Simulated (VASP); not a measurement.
Cost and result of VASP (PAW) for the bulk modulus of CeO₂ (fluorite). Static lattice, third-order Birch-Murnaghan fit over five volumes. The cost counts the five points of the equation of state, all on the same mesh and cut-off. With PBEsol it took about 90 core-seconds. The timings are rough (shared machines, no repeats); factors under 2 mean little.

Measured: 220 GPa (as given by High Pressure Brillouin Spectroscopy and X-ray Diffraction of Cerium Dioxide, PMC8269805). Published values for CeO₂ scatter widely, so the errors hold against this value only.

```json
[
 {"level": "PBEsol", "k-mesh": "7×7×7", "cut-off (eV)": "520", "bulk modulus (GPa)": "192", "error (%)": "-12.8", "cost over PBEsol": "reference"},
 {"level": "LDA", "k-mesh": "7×7×7", "cut-off (eV)": "520", "bulk modulus (GPa)": "203", "error (%)": "-7.5", "cost over PBEsol": "within a factor of 2"},
 {"level": "r2SCAN", "k-mesh": "7×7×7", "cut-off (eV)": "520", "bulk modulus (GPa)": "191", "error (%)": "-13.2", "cost over PBEsol": "about 4 times"},
 {"level": "SCAN", "k-mesh": "7×7×7", "cut-off (eV)": "520", "bulk modulus (GPa)": "197", "error (%)": "-10.2", "cost over PBEsol": "about 5 times"}
]
```

Only LDA lies within 10 % of this measurement; its cost is within a factor of 2 of PBEsol's.

Left out are levels that failed or ran on another kind of processor.

The compound is CeO2 in the fluorite structure.
